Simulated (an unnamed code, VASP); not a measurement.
# MoS2: VASP beside the unnamed code, part 2 of 2

One calculation is typed for both programs; each brings its own data sets. How far apart do they land? The cell is taken from a series of runs on this material, whose earlier steps may have relaxed, scaled, displaced or heated it; both programs get it as it stands.

VASP 6.6.1 and the unnamed code.

So far: Starting point; the unnamed code: zone-centre phonons, PBEsol.

## (3) VASP: zone-centre phonons, PBEsol

Level of this step: PBEsol, no spin polarisation; plane waves and PAW (Mo_sv, S) (VASP).

The same cell, functional, mesh and smearing now go to VASP, with its own data sets.

Lines of VASP's logs that name or quote its potential files are left out.

The input, INCAR:

```
SYSTEM = MoS2
PREC = Accurate
ENCUT = 500
EDIFF = 1E-08
NELM = 120
ISMEAR = -1
SIGMA = 0.05
LREAL = .FALSE.
ALGO = Normal
GGA = PS
NELECT = 25.94
NBANDS = 18
LASPH = .TRUE.
LORBIT = 11
LWAVE = .FALSE.
LCHARG = .FALSE.
ISIF = 2
IBRION = 8
GGA_COMPAT = .FALSE.
KPAR = 2
```

The input, POSCAR:

```
MoS2
1.0
    1.5715565386      0.9073384205      6.2818310899
   -1.5715565386      0.9073384205      6.2818310899
    0.0000000000     -1.8146773514      6.2818310162
Mo S
1 2
Direct
    0.0001015299      0.0001015299      0.0001015299
    0.2507717686      0.2507717686      0.2507717686
    0.4161267015      0.4161267015      0.4161267015
```

The input, KPOINTS:

```
Automatic mesh
0
Gamma
12 12 12
0 0 0
```

The projector-augmented-wave data sets are Mo_sv and S (PBE family, release 64).

On the command line:

```sh
$ mpirun -np 2 vasp_std
```

Numbers of over 12 decimals in the logs are rounded to 6 here.

The program printed:

```text
[banner, memory and clock lines left out]
running    2 mpi-ranks, on    1 nodes
 distrk:  each k-point on    1 cores,    2 groups
 distr:  one band on    1 cores,    1 groups

 POSCAR found type information on POSCAR MoS
 POSCAR found :  2 types and       3 ions
|                                                                             |
|               ----> ADVICE to this user running VASP <----                  |
|                                                                             |
|     You enforced a specific xc type in the INCAR file but a different       |
|     [... a line on the potential file left out ...]
|     I HOPE YOU KNOW WHAT YOU ARE DOING!                                     |
|                                                                             |

 LDA part: xc-table for (Slater+PW92), standard interpolation
 POSCAR, INCAR and KPOINTS ok, starting setup
 FFT: planning ... GRIDC
 FFT: planning ... GRID_SOFT
 FFT: planning ... GRID
 WAVECAR not read
 entering main loop
       N       E                     dE             d eps       ncg     rms          rms(c)
DAV:   1     0.177788089788E+03    0.17779E+03   -0.12683E+04  6844   0.126E+03
DAV:   2    -0.183843090464E+02   -0.19617E+03   -0.19248E+03  8626   0.333E+02
DAV:   3    -0.252622491893E+02   -0.68779E+01   -0.67962E+01  8284   0.590E+01
DAV:   4    -0.253486007860E+02   -0.86352E-01   -0.86272E-01  8600   0.668E+00
DAV:   5    -0.253496769696E+02   -0.10762E-02   -0.10761E-02  8034   0.749E-01BRMIX: very serious problems
 the old and the new charge density differ
 old charge density:    26.00000 new   25.94000
BRMIX: very serious problems
 the old and the new charge density differ
 old charge density:    26.00000 new   25.94000
    0.260E+01
DAV:   6    -0.242506659617E+02    0.10990E+01   -0.10597E+01  7546   0.215E+01    0.894E+00
DAV:   7    -0.239912867782E+02    0.25938E+00   -0.41347E+00  7206   0.123E+01    0.596E+00
DAV:   8    -0.238726003117E+02    0.11869E+00   -0.59842E-01  7494   0.514E+00    0.181E+00
DAV:   9    -0.238730181464E+02   -0.41783E-03   -0.26795E-02  8626   0.105E+00    0.650E-01
DAV:  10    -0.238715871247E+02    0.14310E-02   -0.11795E-02  7478   0.791E-01    0.161E-01
DAV:  11    -0.238715717576E+02    0.15367E-04   -0.46901E-04  7470   0.168E-01    0.508E-02
DAV:  12    -0.238715392149E+02    0.32543E-04   -0.16651E-04  7500   0.892E-02    0.411E-02
DAV:  13    -0.238715520409E+02   -0.12826E-04   -0.29507E-05  7236   0.338E-02    0.127E-02
DAV:  14    -0.238715521785E+02   -0.13766E-06   -0.27197E-06  8646   0.102E-02    0.623E-03
DAV:  15    -0.238715521983E+02   -0.19829E-07   -0.52818E-07  8158   0.427E-03    0.256E-03
DAV:  16    -0.238715522129E+02   -0.14594E-07   -0.14943E-07  7702   0.264E-03    0.576E-04
DAV:  17    -0.238715522207E+02   -0.77321E-08   -0.12848E-08  5244   0.947E-04
   1 F= -.23871552E+02 E0= -.23870572E+02  d E =-.195946E-02
 Linear response reoptimize wavefunctions to high precision
DAV:   1    -0.238715522189E+02    0.17299E-08   -0.16717E-09  5092   0.240E-04
DAV:   2    -0.238715522190E+02   -0.29104E-10   -0.17460E-10  3814   0.931E-05
 Linear response DOF=           6
 Linear response progress:
  Degree of freedom:   1/  6
       N       E                     dE             d eps       ncg     rms          rms(c)
RMM:   1    -0.772930081721E+00   -0.77293E+00    0.36587E+00 33766   0.215E+01
RMM:   2    -0.568828389457E+00    0.20410E+00   -0.27622E-01 46583   0.378E+00    0.192E-01
RMM:   3    -0.567356472463E+00    0.14719E-02   -0.79359E-03 62652   0.588E-01    0.106E-01
RMM:   4    -0.566081164623E+00    0.12753E-02   -0.96121E-04 71597   0.195E-01    0.416E-02
RMM:   5    -0.565814052987E+00    0.26711E-03   -0.13157E-04 73035   0.584E-02    0.679E-03
RMM:   6    -0.565887232411E+00   -0.73179E-04   -0.13510E-05 66002   0.189E-02    0.209E-03
RMM:   7    -0.565927688605E+00   -0.40456E-04   -0.13595E-06 66813   0.785E-03    0.968E-04
RMM:   8    -0.565928889016E+00   -0.12004E-05   -0.38417E-06 71630   0.324E-03    0.426E-04
RMM:   9    -0.565925008262E+00    0.38808E-05   -0.27550E-06 69891   0.178E-03    0.114E-04
RMM:  10    -0.565927494477E+00   -0.24862E-05   -0.17253E-06 66288   0.881E-04    0.483E-05
RMM:  11    -0.565928665366E+00   -0.11709E-05   -0.11260E-06 70029   0.463E-04    0.164E-05
RMM:  12    -0.565928910892E+00   -0.24553E-06   -0.69464E-07 76689   0.246E-04    0.857E-06
RMM:  13    -0.565929143065E+00   -0.23217E-06   -0.44010E-07 71922   0.141E-04    0.342E-06
RMM:  14    -0.565929206035E+00   -0.62970E-07   -0.21395E-07 77151   0.837E-05    0.240E-06
RMM:  15    -0.565929277125E+00   -0.71090E-07   -0.11290E-07 71637   0.546E-05    0.107E-06
RMM:  16    -0.565929325862E+00   -0.48737E-07   -0.58643E-08 73358   0.382E-05    0.406E-07
RMM:  17    -0.565929328861E+00   -0.29987E-08   -0.38386E-08 63706   0.276E-05    0.499E-07
 first order change of Fermi-energy  -0.16960E-03
 force on displaced ion       1 direction 1 : -21.001  -0.007  -0.000
 Linear response progress:
  Degree of freedom:   2/  6
       N       E                     dE             d eps       ncg     rms          rms(c)
RMM:   1    -0.896427524376E+00   -0.89643E+00    0.40895E+00  7725   0.217E+01
RMM:   2    -0.695301702311E+00    0.20113E+00   -0.30085E-01 10099   0.364E+00    0.194E-01
[...]
RMM:  16    -0.691776450429E+00   -0.12548E-07    0.43320E-08 14549   0.274E-05    0.757E-07
RMM:  17    -0.691776459255E+00   -0.88266E-08    0.49337E-08 11694   0.239E-05    0.613E-07
 first order change of Fermi-energy  -0.27533E-01
 force on displaced ion       1 direction 3 :   0.000   0.000 -29.734
 Linear response progress:
  Degree of freedom:   3/  6
       N       E                     dE             d eps       ncg     rms          rms(c)
RMM:   1    -0.106113241610E+00   -0.10611E+00   -0.12788E-01 76339   0.187E+00
RMM:   2    -0.917904790344E-01    0.14323E-01   -0.10917E-02 50053   0.575E-01    0.124E-01
RMM:   3    -0.921233699046E-01   -0.33289E-03   -0.35226E-04 53107   0.112E-01    0.703E-02
RMM:   4    -0.923890403802E-01   -0.26567E-03   -0.62606E-05 52393   0.504E-02    0.138E-02
RMM:   5    -0.923638956624E-01    0.25145E-04   -0.29098E-06 54590   0.106E-02    0.559E-03
RMM:   6    -0.923432103841E-01    0.20685E-04   -0.61690E-07 53244   0.385E-03    0.165E-03
RMM:   7    -0.923524778067E-01   -0.92674E-05    0.67232E-08 51583   0.125E-03    0.512E-04
RMM:   8    -0.923517663881E-01    0.71142E-06    0.22863E-07 55807   0.347E-04    0.154E-04
RMM:   9    -0.923513212013E-01    0.44519E-06   -0.24316E-08 55393   0.857E-05    0.751E-05
RMM:  10    -0.923507444968E-01    0.57670E-06    0.88561E-09 49925   0.766E-05    0.130E-05
RMM:  11    -0.923508369430E-01   -0.92446E-07    0.38698E-09 57785   0.262E-05    0.564E-06
RMM:  12    -0.923508880934E-01   -0.51150E-07    0.17026E-08 55488   0.170E-05    0.944E-07
RMM:  13    -0.923508808518E-01    0.72416E-08    0.13323E-08 47522   0.113E-05    0.649E-07
 first order change of Fermi-energy   0.21196E-04
 force on displaced ion       2 direction 1 : -10.002  -0.001  -0.001
 Linear response progress:
  Degree of freedom:   4/  6
       N       E                     dE             d eps       ncg     rms          rms(c)
RMM:   1    -0.152734437996E+00   -0.15273E+00   -0.13250E-01 16862   0.198E+00
RMM:   2    -0.133916707569E+00    0.18818E-01   -0.12721E-02 11093   0.620E-01    0.361E-01
RMM:   3    -0.133981897671E+00   -0.65190E-04   -0.71336E-04 10454   0.163E-01    0.262E-01
RMM:   4    -0.134078027923E+00   -0.96130E-04   -0.21426E-04 10245   0.898E-02    0.879E-02
RMM:   5    -0.134137324196E+00   -0.59296E-04   -0.74439E-05 10185   0.555E-02    0.177E-02
RMM:   6    -0.134137509915E+00   -0.18572E-06   -0.37208E-06 11585   0.145E-02    0.627E-03
RMM:   7    -0.134132036233E+00    0.54737E-05   -0.66735E-07 10987   0.454E-03    0.143E-03
RMM:   8    -0.134134139111E+00   -0.21029E-05   -0.72766E-08 11279   0.997E-04    0.954E-04
RMM:   9    -0.134137122370E+00   -0.29833E-05   -0.80876E-08 11249   0.529E-04    0.181E-04
RMM:  10    -0.134136916887E+00    0.20548E-06   -0.90494E-08 11900   0.160E-04    0.507E-05
RMM:  11    -0.134136581027E+00    0.33586E-06   -0.81825E-08 11081   0.626E-05    0.127E-05
RMM:  12    -0.134136655942E+00   -0.74914E-07   -0.10307E-07 11568   0.295E-05    0.984E-06
RMM:  13    -0.134136679949E+00   -0.24007E-07   -0.59334E-08 11457   0.192E-05    0.154E-06
RMM:  14    -0.134136663758E+00    0.16190E-07   -0.71868E-08 11318   0.144E-05    0.143E-06
RMM:  15    -0.134136670717E+00   -0.69581E-08   -0.87195E-08  8537   0.122E-05    0.229E-07
 first order change of Fermi-energy   0.77518E+00
 force on displaced ion       2 direction 3 :   0.000   0.000 -17.078
 Linear response progress:
  Degree of freedom:   5/  6
       N       E                     dE             d eps       ncg     rms          rms(c)
RMM:   1    -0.106118790026E+00   -0.10612E+00   -0.12795E-01 76338   0.186E+00
RMM:   2    -0.917838485736E-01    0.14335E-01   -0.10969E-02 50097   0.575E-01    0.124E-01
RMM:   3    -0.921213314702E-01   -0.33748E-03   -0.33883E-04 53032   0.111E-01    0.703E-02
RMM:   4    -0.923830034040E-01   -0.26167E-03   -0.63777E-05 52463   0.500E-02    0.138E-02
RMM:   5    -0.923582893051E-01    0.24714E-04   -0.27206E-06 54704   0.105E-02    0.550E-03
RMM:   6    -0.923387821329E-01    0.19507E-04   -0.15817E-07 53471   0.373E-03    0.169E-03
RMM:   7    -0.923476151911E-01   -0.88331E-05   -0.12683E-08 51392   0.120E-03    0.504E-04
RMM:   8    -0.923469832466E-01    0.63194E-06    0.20005E-07 55437   0.344E-04    0.161E-04
RMM:   9    -0.923465658751E-01    0.41737E-06   -0.31437E-08 55502   0.890E-05    0.820E-05
RMM:  10    -0.923459575580E-01    0.60832E-06    0.82305E-09 49668   0.819E-05    0.115E-05
RMM:  11    -0.923460608760E-01   -0.10332E-06   -0.16012E-08 58460   0.295E-05    0.510E-06
RMM:  12    -0.923461059421E-01   -0.45066E-07    0.31199E-10 54998   0.191E-05    0.880E-07
RMM:  13    -0.923460987462E-01    0.71959E-08    0.39730E-09 47141   0.138E-05    0.626E-07
 first order change of Fermi-energy   0.18349E-04
 force on displaced ion       3 direction 1 : -10.004  -0.001   0.000
 Linear response progress:
  Degree of freedom:   6/  6
       N       E                     dE             d eps       ncg     rms          rms(c)
RMM:   1    -0.152768279218E+00   -0.15277E+00   -0.13321E-01 16880   0.198E+00
RMM:   2    -0.133920436395E+00    0.18848E-01   -0.12650E-02 11120   0.620E-01    0.360E-01
RMM:   3    -0.133975988845E+00   -0.55552E-04   -0.68751E-04 10431   0.162E-01    0.262E-01
RMM:   4    -0.134070372113E+00   -0.94383E-04   -0.21569E-04 10275   0.899E-02    0.879E-02
RMM:   5    -0.134127145450E+00   -0.56773E-04   -0.70889E-05 10200   0.555E-02    0.175E-02
RMM:   6    -0.134127282834E+00   -0.13738E-06   -0.34309E-06 11808   0.144E-02    0.632E-03
RMM:   7    -0.134121687374E+00    0.55955E-05   -0.59504E-07 10833   0.444E-03    0.143E-03
RMM:   8    -0.134123878679E+00   -0.21913E-05   -0.71377E-08 11243   0.104E-03    0.984E-04
RMM:   9    -0.134126761822E+00   -0.28831E-05   -0.31118E-08 11325   0.517E-04    0.186E-04
RMM:  10    -0.134126558672E+00    0.20315E-06   -0.19769E-08 11991   0.152E-04    0.456E-05
RMM:  11    -0.134126235026E+00    0.32365E-06   -0.30166E-08 11086   0.593E-05    0.123E-05
RMM:  12    -0.134126304787E+00   -0.69761E-07   -0.36037E-08 11570   0.274E-05    0.887E-06
RMM:  13    -0.134126326844E+00   -0.22056E-07   -0.13728E-08 11272   0.178E-05    0.123E-06
RMM:  14    -0.134126312274E+00    0.14570E-07   -0.95700E-09 11260   0.131E-05    0.118E-06
RMM:  15    -0.134126319229E+00   -0.69551E-08   -0.34252E-08  8297   0.111E-05    0.189E-07
 first order change of Fermi-energy  -0.74732E+00
 force on displaced ion       3 direction 3 :   0.000   0.000 -16.978
 Linear response finished
```

OUTCAR, selected parts (step 3):

```text
NELECT = 25.94

 ion  position               nearest neighbor table
   1  0.000  0.000  0.000-   2 2.39   2 2.39   2 2.39   3 2.39   3 2.39   3 2.39
   2  0.251  0.251  0.251-   1 2.39   1 2.39   1 2.39
   3  0.416  0.416  0.416-   1 2.39   1 2.39   1 2.39

  LATTYP: Found a trigonal (rhomboedric) cell.
 ALAT       =     6.5386890739
 COS(alpha) =     0.8844663105

 Subroutine GETGRP returns: Found  6 space group operations
 (whereof  6 operations were pure point group operations)

The static configuration has the point symmetry C_3v.

 Found    189 irreducible k-points:

   k-points           NKPTS =    189   k-points in BZ     NKDIM =    189   number of bands    NBANDS=     18

   dimension x,y,z NGX =    48 NGY =   48 NGZ =   48
   dimension x,y,z NGXF=    96 NGYF=   96 NGZF=   96

   ENCUT  =  500.0 eV  36.75 Ry    6.06 a.u.  11.92 11.92 11.92*2*pi/ulx,y,z

 k-points in reciprocal lattice and weights: Automatic mesh
   0.00000000  0.00000000  0.00000000       0.001
   0.08333333  0.00000000  0.00000000       0.003
   0.16666667  0.00000000  0.00000000       0.003
   0.25000000  0.00000000  0.00000000       0.003
   0.33333333 -0.00000000 -0.00000000       0.003
   0.41666667  0.00000000  0.00000000       0.003
   0.50000000  0.00000000  0.00000000       0.002
   0.08333333  0.08333333  0.00000000       0.003
   0.16666667  0.08333333  0.00000000       0.007
[...]
-0.41666667  0.50000000  0.41666667       0.003
   0.50000000  0.50000000  0.50000000       0.001

 average (electrostatic) potential at core
       1 -74.6188       2 -84.6051       3 -84.6079

  Total       -0.6066936     -0.6066936     -1.1631679      0.0000000      0.0000000      0.0000000
  in kB      -18.0860228    -18.0860228    -34.6749686      0.0000000      0.0000004      0.0000000
  external PRESSURE =     -23.6156714 kB  Pullay stress =       0.0000000 kB

  energy-cutoff  :      500.00
  volume of cell :       53.74
      direct lattice vectors                 reciprocal lattice vectors
     1.571556539  0.907338421  6.281831090     0.318155910  0.183687399  0.053063090
    -1.571556539  0.907338421  6.281831090    -0.318155910  0.183687399  0.053063090
     0.000000000 -1.814677351  6.281831016     0.000000000 -0.367374802  0.053063075

 POSITION                                       TOTAL-FORCE (eV/Angst)
 -----------------------------------------------------------------------------------
      0.00000     -0.00000      0.00191         0.000000      0.000000     -0.001110
      0.00000     -0.00000      4.72592         0.000000     -0.000000      0.064846
      0.00000     -0.00000      7.84211         0.000000      0.000000     -0.063736
 -----------------------------------------------------------------------------------
    total drift:                                0.000000      0.000000     -0.000139

 Eigenvectors and eigenvalues of the dynamical matrix
 ----------------------------------------------------

   1 f  =   13.749998 THz    86.393787 2PiTHz  458.650573 cm-1    56.865398 meV
             X         Y         Z           dx          dy          dz
      0.000000 -0.000000  0.001913     0.000000    0.000000   -0.632926
      0.000000 -0.000000  4.725918    -0.000000   -0.000000    0.555555
      0.000000 -0.000000  7.842113    -0.000000   -0.000000    0.539225

   2 f  =   12.093540 THz    75.985950 2PiTHz  403.397059 cm-1    50.014838 meV
             X         Y         Z           dx          dy          dz
      0.000000 -0.000000  0.001913     0.000000   -0.000000    0.007289
      0.000000 -0.000000  4.725918    -0.000000   -0.000000    0.700727
      0.000000 -0.000000  7.842113    -0.000000    0.000000   -0.713392

   3 f  =   11.553967 THz    72.595715 2PiTHz  385.398853 cm-1    47.783346 meV
             X         Y         Z           dx          dy          dz
      0.000000 -0.000000  0.001913    -0.000000    0.632989    0.000000
      0.000000 -0.000000  4.725918     0.000000   -0.547325   -0.000000
      0.000000 -0.000000  7.842113     0.000000   -0.547504   -0.000000

   4 f  =   11.553967 THz    72.595715 2PiTHz  385.398853 cm-1    47.783346 meV
             X         Y         Z           dx          dy          dz
      0.000000 -0.000000  0.001913     0.632989    0.000000    0.000000
      0.000000 -0.000000  4.725918    -0.547325   -0.000000   -0.000000
      0.000000 -0.000000  7.842113    -0.547504   -0.000000    0.000000

   5 f  =    8.512946 THz    53.488417 2PiTHz  283.961314 cm-1    35.206700 meV
             X         Y         Z           dx          dy          dz
      0.000000 -0.000000  0.001913    -0.000000    0.000068    0.000000
      0.000000 -0.000000  4.725918     0.000000   -0.707183   -0.000000
      0.000000 -0.000000  7.842113    -0.000000    0.707030    0.000000

   6 f  =    8.512946 THz    53.488417 2PiTHz  283.961314 cm-1    35.206700 meV
             X         Y         Z           dx          dy          dz
      0.000000 -0.000000  0.001913    -0.000068   -0.000000    0.000000
      0.000000 -0.000000  4.725918     0.707183    0.000000   -0.000000
      0.000000 -0.000000  7.842113    -0.707030   -0.000000    0.000000

   7 f/i=    0.000316 THz     0.001984 2PiTHz    0.010533 cm-1     0.001306 meV
             X         Y         Z           dx          dy          dz
      0.000000 -0.000000  0.001913    -0.000000    0.000000    0.774178
      0.000000 -0.000000  4.725918    -0.000000    0.000000    0.447594
      0.000000 -0.000000  7.842113    -0.000000    0.000000    0.447558

   8 f/i=    0.000383 THz     0.002407 2PiTHz    0.012776 cm-1     0.001584 meV
             X         Y         Z           dx          dy          dz
      0.000000 -0.000000  0.001913    -0.148295   -0.759825    0.000000
      0.000000 -0.000000  4.725918    -0.085737   -0.439291    0.000000
      0.000000 -0.000000  7.842113    -0.085741   -0.439313    0.000000

   9 f/i=    0.000383 THz     0.002407 2PiTHz    0.012776 cm-1     0.001584 meV
             X         Y         Z           dx          dy          dz
      0.000000 -0.000000  0.001913    -0.759825    0.148295   -0.000000
      0.000000 -0.000000  4.725918    -0.439291    0.085737   -0.000000
      0.000000 -0.000000  7.842113    -0.439313    0.085741   -0.000000

 ELASTIC MODULI CONTR FROM IONIC RELAXATION (kBar)
 Direction    XX          YY          ZZ          XY          YZ          ZX
 --------------------------------------------------------------------------------
 XX        -406.3328   -271.2949   -951.1323     -0.0000      6.1832      0.0000
 YY        -271.2949   -406.3328   -951.1323     -0.0000     -6.1831      0.0000
 ZZ        -951.1323   -951.1323  -2670.0580     -0.0000     -0.0000      0.0000
 XY          -0.0000     -0.0000     -0.0000    -67.5189      0.0000      5.3048
 YZ           6.1832     -6.1831     -0.0000      0.0000  -1320.5087     -0.0000
 ZX           0.0000      0.0000      0.0000      5.3048     -0.0000  -1262.7745
 --------------------------------------------------------------------------------
```

This run has no spin polarisation, so a moment on Mo, if there is one, isn't seen. The cell is charged against a uniform background. Energies printed during the response cycles are not total energies of the cell.

## (4) Comparison

Known differences besides the potentials themselves: the cutoff is 420 eV in the unnamed code and 500 eV in VASP; the unnamed code makes its cores anew for this functional, VASP keeps those of its PBE data sets. Total energies have different zeros and are not compared.

Both answers:

```csv
quantity,unnamed code,VASP,difference
optical mode 1 to 2 (cm⁻¹),284.1,284.0,+0.06 %
optical mode 3 to 4 (cm⁻¹),385.7,385.4,+0.07 %
optical mode 5 (cm⁻¹),404.0,403.4,+0.15 %
optical mode 6 (cm⁻¹),458.4,458.7,-0.06 %
```

Modes are paired by rising frequency, not by their patterns, so a pair may set unlike modes beside each other; they are those without the splitting of longitudinal modes. The cell carries a charge of +0.06 e against a uniform background, so its pressure also hangs on how the neutralising background is counted, and in a defect's cell a gap may be the spacing between its levels.

## (5) What came out

```
r.m.s. difference of the optical zone-centre modes, each program's sorted by frequency (zone-centre phonons, PBEsol) : 0.33 cm⁻¹
```

What this shows: The r.m.s. difference of the optical zone-centre modes, each program's sorted by frequency is 0.33 cm⁻¹ (zone-centre phonons, PBEsol). How closely two codes agree says nothing of how well the functional describes the real material.

[Lines on the potential files, build, host, timing and source positions are cut from VASP's logs without a mark.]

[Logs are printed without paths, hosts, clocks, repeated set-up lines and the standing remarks that a program may print on its own settings, such as how far it seeks lower states.]

[Hosts, paths, dates, database ids (printed as entryN), source tags and the programs' standing remarks are cut or masked in the printed files.]

[VASP runs that did not converge can be left out without a line of their own.]
